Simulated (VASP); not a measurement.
# Zn3CdSe4 (P-43m) in VASP: a series of runs

Runs on Zn3CdSe4. Level: r2SCAN. Tasks: single point, relaxation of cell and atoms.

Everything below comes from runs of VASP 6.6.1. Logs are shortened: lines on timing, memory, paths and dates and some standing lists are left out, and cuts for length are marked.

### Step 1. The cell of the first run

The structure is cubic, space group P-43m (No. 215). Conventional cell: a = 5.783 Å, b = 5.783 Å, c = 5.783 Å, α = 90.00°, β = 90.00°, γ = 90.00°. Zn (site symmetry -42m) has 4 Se at 2.47 Å within 3.3 Å. Cd (site symmetry -43m) has 4 Se at 2.62 Å within 3.5 Å. Within 3.3 Å of Se (site symmetry 3m) lie 3 Zn at 2.47 Å and 1 Cd at 2.62 Å.

### Step 2. Single point, r2SCAN

The input, POSCAR:

```
Zn3CdSe4
1.0
    5.7826628036      0.0000000000      0.0000000000
    0.0000000000      5.7826628036      0.0000000000
    0.0000000000      0.0000000000      5.7826628036
Zn Cd Se
3 1 4
Direct
    0.0000000000      0.5000000000      0.5000000000
    0.5000000000      0.5000000000      0.0000000000
    0.5000000000      0.0000000000      0.5000000000
    0.0000000000      0.0000000000      0.0000000000
    0.7385253250      0.7385253250      0.2614746750
    0.7385253250      0.2614746750      0.7385253250
    0.2614746750      0.7385253250      0.7385253250
    0.2614746750      0.2614746750      0.2614746750
```

The input, INCAR.step1:

```
SYSTEM = Zn3CdSe4
ALGO = Normal ; EDIFF = 1E-4
ENCUT = 520 ; GGA = PE
ISMEAR = -1 ; LASPH = .TRUE.
LCHARG = .FALSE. ; LREAL = .FALSE.
LWAVE = .TRUE. ; NBANDS = 46
NELM = 60 ; PREC = Accurate
SIGMA = 0.01
```

The input, INCAR.step2:

```
SYSTEM = Zn3CdSe4
ALGO = Normal ; EDIFF = 1E-6
ENCUT = 520 ; ISIF = 2
ISMEAR = -1 ; ISTART = 1
LASPH = .TRUE. ; LCHARG = .FALSE.
LMIXTAU = .TRUE. ; LREAL = .FALSE.
LWAVE = .FALSE. ; METAGGA = R2SCAN
NBANDS = 46 ; NELM = 60
PREC = Accurate ; SIGMA = 0.01
```

The input, KPOINTS:

```
k-points
0
G
  5 5 5
  0 0 0
```

Potentials or basis: VASP PAW PBE potentials, release 64 (Zn, Cd, Se).

Run with:

```sh
cat potpaw_PBE.64/Zn/POTCAR potpaw_PBE.64/Cd/POTCAR potpaw_PBE.64/Se/POTCAR > POTCAR
cp INCAR.step1 INCAR
mpirun -np 1 vasp_std > vasp.out
cp INCAR.step2 INCAR
mpirun -np 1 vasp_std > vasp.out
```

OUTCAR:

```text
SYSTEM = Zn3CdSe4
   EDIFF = 1E-6
   ENCUT = 520
   ISIF = 2
   ISMEAR = -1
   ISTART = 1
   LASPH = .TRUE.
   LREAL = .FALSE.
   METAGGA = R2SCAN
   NELM = 60
   PREC = Accurate

 ion  position               nearest neighbor table
   1  0.000  0.500  0.500-   5 2.47   6 2.47   7 2.47   8 2.47
   2  0.500  0.500  0.000-   5 2.47   6 2.47   7 2.47   8 2.47
   3  0.500  0.000  0.500-   5 2.47   6 2.47   7 2.47   8 2.47
   4  0.000  0.000  0.000-   5 2.62   6 2.62   7 2.62   8 2.62
   5  0.739  0.739  0.261-   1 2.47   2 2.47   3 2.47   4 2.62
   6  0.739  0.261  0.739-   1 2.47   2 2.47   3 2.47   4 2.62
   7  0.261  0.739  0.739-   1 2.47   2 2.47   3 2.47   4 2.62
   8  0.261  0.261  0.261-   1 2.47   2 2.47   3 2.47   4 2.62

  LATTYP: Found a simple cubic cell.
 ALAT       =     5.7826628036

  Lattice vectors:

 A1 = (   5.7826628036,   0.0000000000,   0.0000000000)
 A2 = (   0.0000000000,   5.7826628036,   0.0000000000)
 A3 = (   0.0000000000,   0.0000000000,   5.7826628036)

Analysis of symmetry for initial positions (statically):
=====================================================================
 Subroutine PRICEL returns:
 Original cell was already a primitive cell.

 Routine SETGRP: Setting up the symmetry group for a
 simple cubic supercell.

 Subroutine GETGRP returns: Found 24 space group operations
 (whereof 24 operations were pure point group operations)
 out of a pool of 48 trial point group operations.

The static configuration has the point symmetry T_d .

Analysis of symmetry for dynamics (positions and initial velocities):
=====================================================================
 Subroutine PRICEL returns:
 Original cell was already a primitive cell.

 Routine SETGRP: Setting up the symmetry group for a
 simple cubic supercell.

 Subroutine GETGRP returns: Found 24 space group operations
 (whereof 24 operations were pure point group operations)
 out of a pool of 48 trial point group operations.

The dynamic configuration has the point symmetry T_d .

 Subroutine INISYM returns: Found 24 space group operations
 (whereof 24 operations are pure point group operations),
 and found     1 'primitive' translations

----------------------------------------------------------------------------------------

                                     Primitive cell

  volume of cell :     193.3676

  direct lattice vectors                    reciprocal lattice vectors
     5.782662804  0.000000000  0.000000000     0.172930713  0.000000000  0.000000000
     0.000000000  5.782662804  0.000000000     0.000000000  0.172930713  0.000000000
     0.000000000  0.000000000  5.782662804     0.000000000  0.000000000  0.172930713

  length of vectors
     5.782662804  5.782662804  5.782662804     0.172930713  0.172930713  0.172930713

  position of ions in fractional coordinates (direct lattice)
     0.000000000  0.500000000  0.500000000
     0.500000000  0.500000000  0.000000000
     0.500000000  0.000000000  0.500000000
     0.000000000  0.000000000  0.000000000
     0.738525325  0.738525325  0.261474675
     0.738525325  0.261474675  0.738525325
     0.261474675  0.738525325  0.738525325
     0.261474675  0.261474675  0.261474675

  ion indices of the primitive-cell ions
   primitive index   ion index
                 1           1
                 2           2
                 3           3
                 4           4
                 5           5
                 6           6
                 7           7
                 8           8

----------------------------------------------------------------------------------------

 KPOINTS: k-points

Automatic generation of k-mesh.
 Grid dimensions read from file:
 generate k-points for:    5    5    5

 Generating k-lattice:

  Cartesian coordinates                     Fractional coordinates (reciprocal lattice)
     0.034586143  0.000000000  0.000000000     0.200000000  0.000000000  0.000000000
     0.000000000  0.034586143  0.000000000     0.000000000  0.200000000  0.000000000
     0.000000000  0.000000000  0.034586143     0.000000000  0.000000000  0.200000000

  Length of vectors
     0.034586143  0.034586143  0.034586143

  Shift w.r.t. Gamma in fractional coordinates (k-lattice)
     0.000000000  0.000000000  0.000000000

 Subroutine IBZKPT returns following result:
 ===========================================

 Found     10 irreducible k-points:

 Following reciprocal coordinates:
            Coordinates               Weight
  0.000000  0.000000  0.000000      1.000000
  0.200000  0.000000  0.000000      6.000000
  0.400000  0.000000  0.000000      6.000000
  0.200000  0.200000  0.000000     12.000000
  0.400000  0.200000  0.000000     24.000000
  0.400000  0.400000  0.000000     12.000000
  0.200000  0.200000  0.200000      8.000000
  0.400000  0.200000  0.200000     24.000000
  0.400000  0.400000  0.200000     24.000000
  0.400000  0.400000  0.400000      8.000000
   k-points           NKPTS =     10   k-points in BZ     NKDIM =     10   number of bands    NBANDS=     46
   number of dos      NEDOS =    301   number of ions     NIONS =      8
   total plane-waves  NPLWV = 110592
   dimension x,y,z NGX =    48 NGY =   48 NGZ =   48
   dimension x,y,z NGXF=    96 NGYF=   96 NGZF=   96
   ions per type =               3   1   4
   NGX,Y,Z   is equivalent  to a cutoff of  13.80, 13.80, 13.80 a.u.
   NGXF,Y,Z  is equivalent  to a cutoff of  27.60, 27.60, 27.60 a.u.
 SYSTEM =  Zn3CdSe4
   PREC   = accura    normal or accurate (medium, high low for compatibility)
   ISTART =      1    job   : 0-new  1-cont  2-samecut
   ICHARG =      0    charge: 1-file 2-atom 10-const
   ISPIN  =      1    spin polarized calculation?
   LNONCOLLINEAR =      F non collinear calculations
   LSORBIT =      F    spin-orbit coupling
   LASPH  =      T    aspherical Exc in radial PAW
   ENCUT  =  520.0 eV  38.22 Ry    6.18 a.u.  10.75 10.75 10.75*2*pi/ulx,y,z
   NELM   =     60;   NELMIN=  2; NELMDL=  0     # of ELM steps
   EDIFF  = 0.1E-05   stopping-criterion for ELM
   LREAL  =      F    real-space projection
   EDIFFG = 0.1E-04   stopping-criterion for IOM
   NSW    =      0    number of steps for IOM
   IBRION =     -1    ionic relax: 0-MD 1-quasi-New 2-CG
   NFREE  =      0    steps in history (QN), initial steepest desc. (CG)
   ISIF   =      2    stress and relaxation
   ISYM   =      2    0-nonsym 1-usesym 2-fastsym
   POTIM  = 0.5000    time-step for ionic-motion
   TEBEG  =    0.0;   TEEND  =   0.0 temperature during run
   PSTRESS=    0.0 pullay stress
   NELECT =      72.0000    total number of electrons
   NUPDOWN=      -1.0000    fix difference up-down
   EMIN   =  10.00;   EMAX   =-10.00  energy-range for DOS
   EFERMI =   0.00;   METHOD = LEGACY
   ISMEAR =    -1;   SIGMA  =   0.01  broadening in eV -4-tet -1-fermi 0-gaus
   EFERMI_NEDOS =   21; number of points for ismear=-14 and -15
   IALGO  =     38    algorithm
   IMIX   =      4    mixing-type and parameters
     AMIX     =   0.40;   BMIX     =  1.00
     AMIX_MAG =   1.60;   BMIX_MAG =  1.00
  volume/ion in A,a.u.               =      24.17       163.11
  Fermi-wavevector in a.u.,A,eV,Ry     =   1.177763  2.225649 18.872981  1.387125
  Thomas-Fermi vector in A             =   2.314104
   LORBIT       =      0    0 simple, 1 ext, 2 COOP (PROOUT), +10 PAW based schemes
   METAGGA = R2SCAN    functional components
   LHFCALC =     F    Hartree Fock is set to
   AEXX    =    0.0000 exact exchange contribution
   IVDW    =     0    specifies the selected vdW correction
   LEPSILON=     F    determine dielectric tensor
   LRPA    =     F    only Hartree local field effects (RPA)
 non-spin polarized calculation
  energy-cutoff  :      520.00
  volume of cell :      193.37
 maximum number of plane-waves:      5230
 NGX is ok and might be reduce to    48
   NGX = 21   NGY = 21   NGZ = 21

 number of electron      71.9999961 magnetization

 Free energy of the ion-electron system (eV)
  ---------------------------------------------------
  ext. energy  EPLUGINS =         0.00000000
  ---------------------------------------------------
  free energy    TOTEN  =      -110.53051755 eV

  energy without entropy =     -110.53051755  energy(sigma->0) =     -110.53051755

 E-fermi :   1.3442     XC(G=0):  -9.7693

 val. band max:        1.0789335884   @ k =   0.0000   0.0000   0.0000
 cond. band min:       2.6545790348   @ k =   0.0000   0.0000   0.0000
 fundamental gap:      1.5756454464
 Fermi energy:         1.3441788578

 k-point     1 :       0.0000    0.0000    0.0000
  band No.  band energies     occupation
      1     -12.4164      2.00000
      2     -11.4823      2.00000
      3     -11.4823      2.00000
      4     -11.4823      2.00000
      5      -6.8140      2.00000
      6      -6.8140      2.00000
[... 38 lines left out ...]
     45       7.4790      0.00000
     46       7.4790      0.00000

 k-point     2 :       0.2000    0.0000    0.0000
  band No.  band energies     occupation
      1     -12.3399      2.00000
      2     -11.5785      2.00000
      3     -11.4816      2.00000
      4     -11.4816      2.00000
      5      -6.8508      2.00000
      6      -6.8117      2.00000
[... 38 lines left out ...]
     45       7.8972      0.00000
     46       7.8972      0.00000

 k-point     3 :       0.4000    0.0000    0.0000
  band No.  band energies     occupation
      1     -12.1413      2.00000
      2     -11.8090      2.00000
      3     -11.4804      2.00000
      4     -11.4804      2.00000
      5      -6.8993      2.00000
      6      -6.8078      2.00000
[... 38 lines left out ...]
     45       8.8591      0.00000
     46       8.8591      0.00000

 k-point     4 :       0.2000    0.2000    0.0000
  band No.  band energies     occupation
      1     -12.2685      2.00000
      2     -11.5763      2.00000
      3     -11.5606      2.00000
      4     -11.4886      2.00000
      5      -6.8536      2.00000
      6      -6.8315      2.00000
[... 38 lines left out ...]
     45       7.7353      0.00000
     46       8.1290      0.00000

 k-point     5 :       0.4000    0.2000    0.0000
  band No.  band energies     occupation
      1     -12.0838      2.00000
      2     -11.7788      2.00000
      3     -11.5447      2.00000
      4     -11.5069      2.00000
      5      -6.8863      2.00000
      6      -6.8253      2.00000
[... 38 lines left out ...]
     45       8.1124      0.00000
     46       8.4395      0.00000

 k-point     6 :       0.4000    0.4000    0.0000
  band No.  band energies     occupation
      1     -11.9356      2.00000
      2     -11.7191      2.00000
      3     -11.6925      2.00000
      4     -11.5721      2.00000
      5      -6.8622      2.00000
      6      -6.8459      2.00000
[... 38 lines left out ...]
     45       7.9130      0.00000
     46       7.9182      0.00000

 k-point     7 :       0.2000    0.2000    0.2000
  band No.  band energies     occupation
      1     -12.2025      2.00000
      2     -11.5744      2.00000
      3     -11.5744      2.00000
      4     -11.5492      2.00000
      5      -6.8589      2.00000
      6      -6.8237      2.00000
[... 38 lines left out ...]
     45       7.9556      0.00000
     46       7.9556      0.00000

 k-point     8 :       0.4000    0.2000    0.2000
  band No.  band energies     occupation
      1     -12.0323      2.00000
      2     -11.7562      2.00000
      3     -11.5715      2.00000
      4     -11.5510      2.00000
      5      -6.8751      2.00000
      6      -6.8304      2.00000
[... 38 lines left out ...]
     45       8.2207      0.00000
     46       8.4903      0.00000

 k-point     9 :       0.4000    0.4000    0.2000
  band No.  band energies     occupation
      1     -11.9007      2.00000
      2     -11.7157      2.00000
      3     -11.6899      2.00000
      4     -11.5995      2.00000
      5      -6.8535      2.00000
      6      -6.8344      2.00000
[... 38 lines left out ...]
     45       8.1547      0.00000
     46       8.4946      0.00000

 k-point    10 :       0.4000    0.4000    0.4000
  band No.  band energies     occupation
      1     -11.8139      2.00000
      2     -11.7102      2.00000
      3     -11.7102      2.00000
      4     -11.6500      2.00000
      5      -6.8319      2.00000
      6      -6.8152      2.00000
[... 38 lines left out ...]
     45       8.0403      0.00000
     46       8.0658      0.00000

------------------------ aborting loop because EDIFF is reached ----------------------------------------

  FORCE on cell =-STRESS in cart. coord.  units (eV):
  Direction    XX          YY          ZZ          XY          YZ          ZX
  --------------------------------------------------------------------------------------
  -------------------------------------------------------------------------------------
  Total        0.1183333      0.1183333      0.1183333     -0.0000000      0.0000000     -0.0000000
  in kB        0.9804690      0.9804690      0.9804690     -0.0000000      0.0000000     -0.0000000
  external PRESSURE =       0.9804690 kB  Pullay stress =       0.0000000 kB

 VOLUME and BASIS-vectors are now :
 -----------------------------------------------------------------------------
  energy-cutoff  :      520.00
  volume of cell :      193.37
      direct lattice vectors                 reciprocal lattice vectors
     5.782662804  0.000000000  0.000000000     0.172930713  0.000000000  0.000000000
     0.000000000  5.782662804  0.000000000     0.000000000  0.172930713  0.000000000
     0.000000000  0.000000000  5.782662804     0.000000000  0.000000000  0.172930713

 POSITION                                       TOTAL-FORCE (eV/Angst)
 -----------------------------------------------------------------------------------
      0.00000      2.89133      2.89133        -0.000000     -0.000000      0.000000
      2.89133      2.89133      0.00000        -0.000000     -0.000000      0.000000
      2.89133      0.00000      2.89133        -0.000000     -0.000000      0.000000
      0.00000      0.00000      0.00000        -0.000000     -0.000000      0.000000
      4.27064      4.27064      1.51202        -0.010784     -0.010784      0.010784
      4.27064      1.51202      4.27064        -0.010784      0.010784     -0.010784
      1.51202      4.27064      4.27064         0.010784     -0.010784     -0.010784
      1.51202      1.51202      1.51202         0.010784      0.010784      0.010784
 -----------------------------------------------------------------------------------
    total drift:                               -0.000000     -0.000000      0.000000

  FREE ENERGIE OF THE ION-ELECTRON SYSTEM (eV)
  ---------------------------------------------------
  free  energy   TOTEN  =      -110.5305175527 eV

  energy  without entropy=     -110.5305175527  energy(sigma->0) =     -110.53051755
```

It took 6.5 min on 1 thread of Intel Xeon 6975P-C (Granite Rapids), shared host; peak memory 0.4 GiB.

What came out:

- Free energy: -110.5305 eV
- Pressure: 0.1 GPa
- Largest force: 0.019 eV/Å
- Band gap on the k mesh: 1.58 eV

Forces on the atoms (eV/Å):
```
Zn   0.000  0.000  0.000
Zn   0.000  0.000  0.000
Zn   0.000  0.000  0.000
Cd   0.000  0.000  0.000
Se  -0.011 -0.011  0.011
Se  -0.011  0.011 -0.011
Se   0.011 -0.011 -0.011
Se   0.011  0.011  0.011
```

Caveat: the PAW data sets were made with another functional, which shifts forces and pressure a little.

(Part 1 of 2 ends here.)
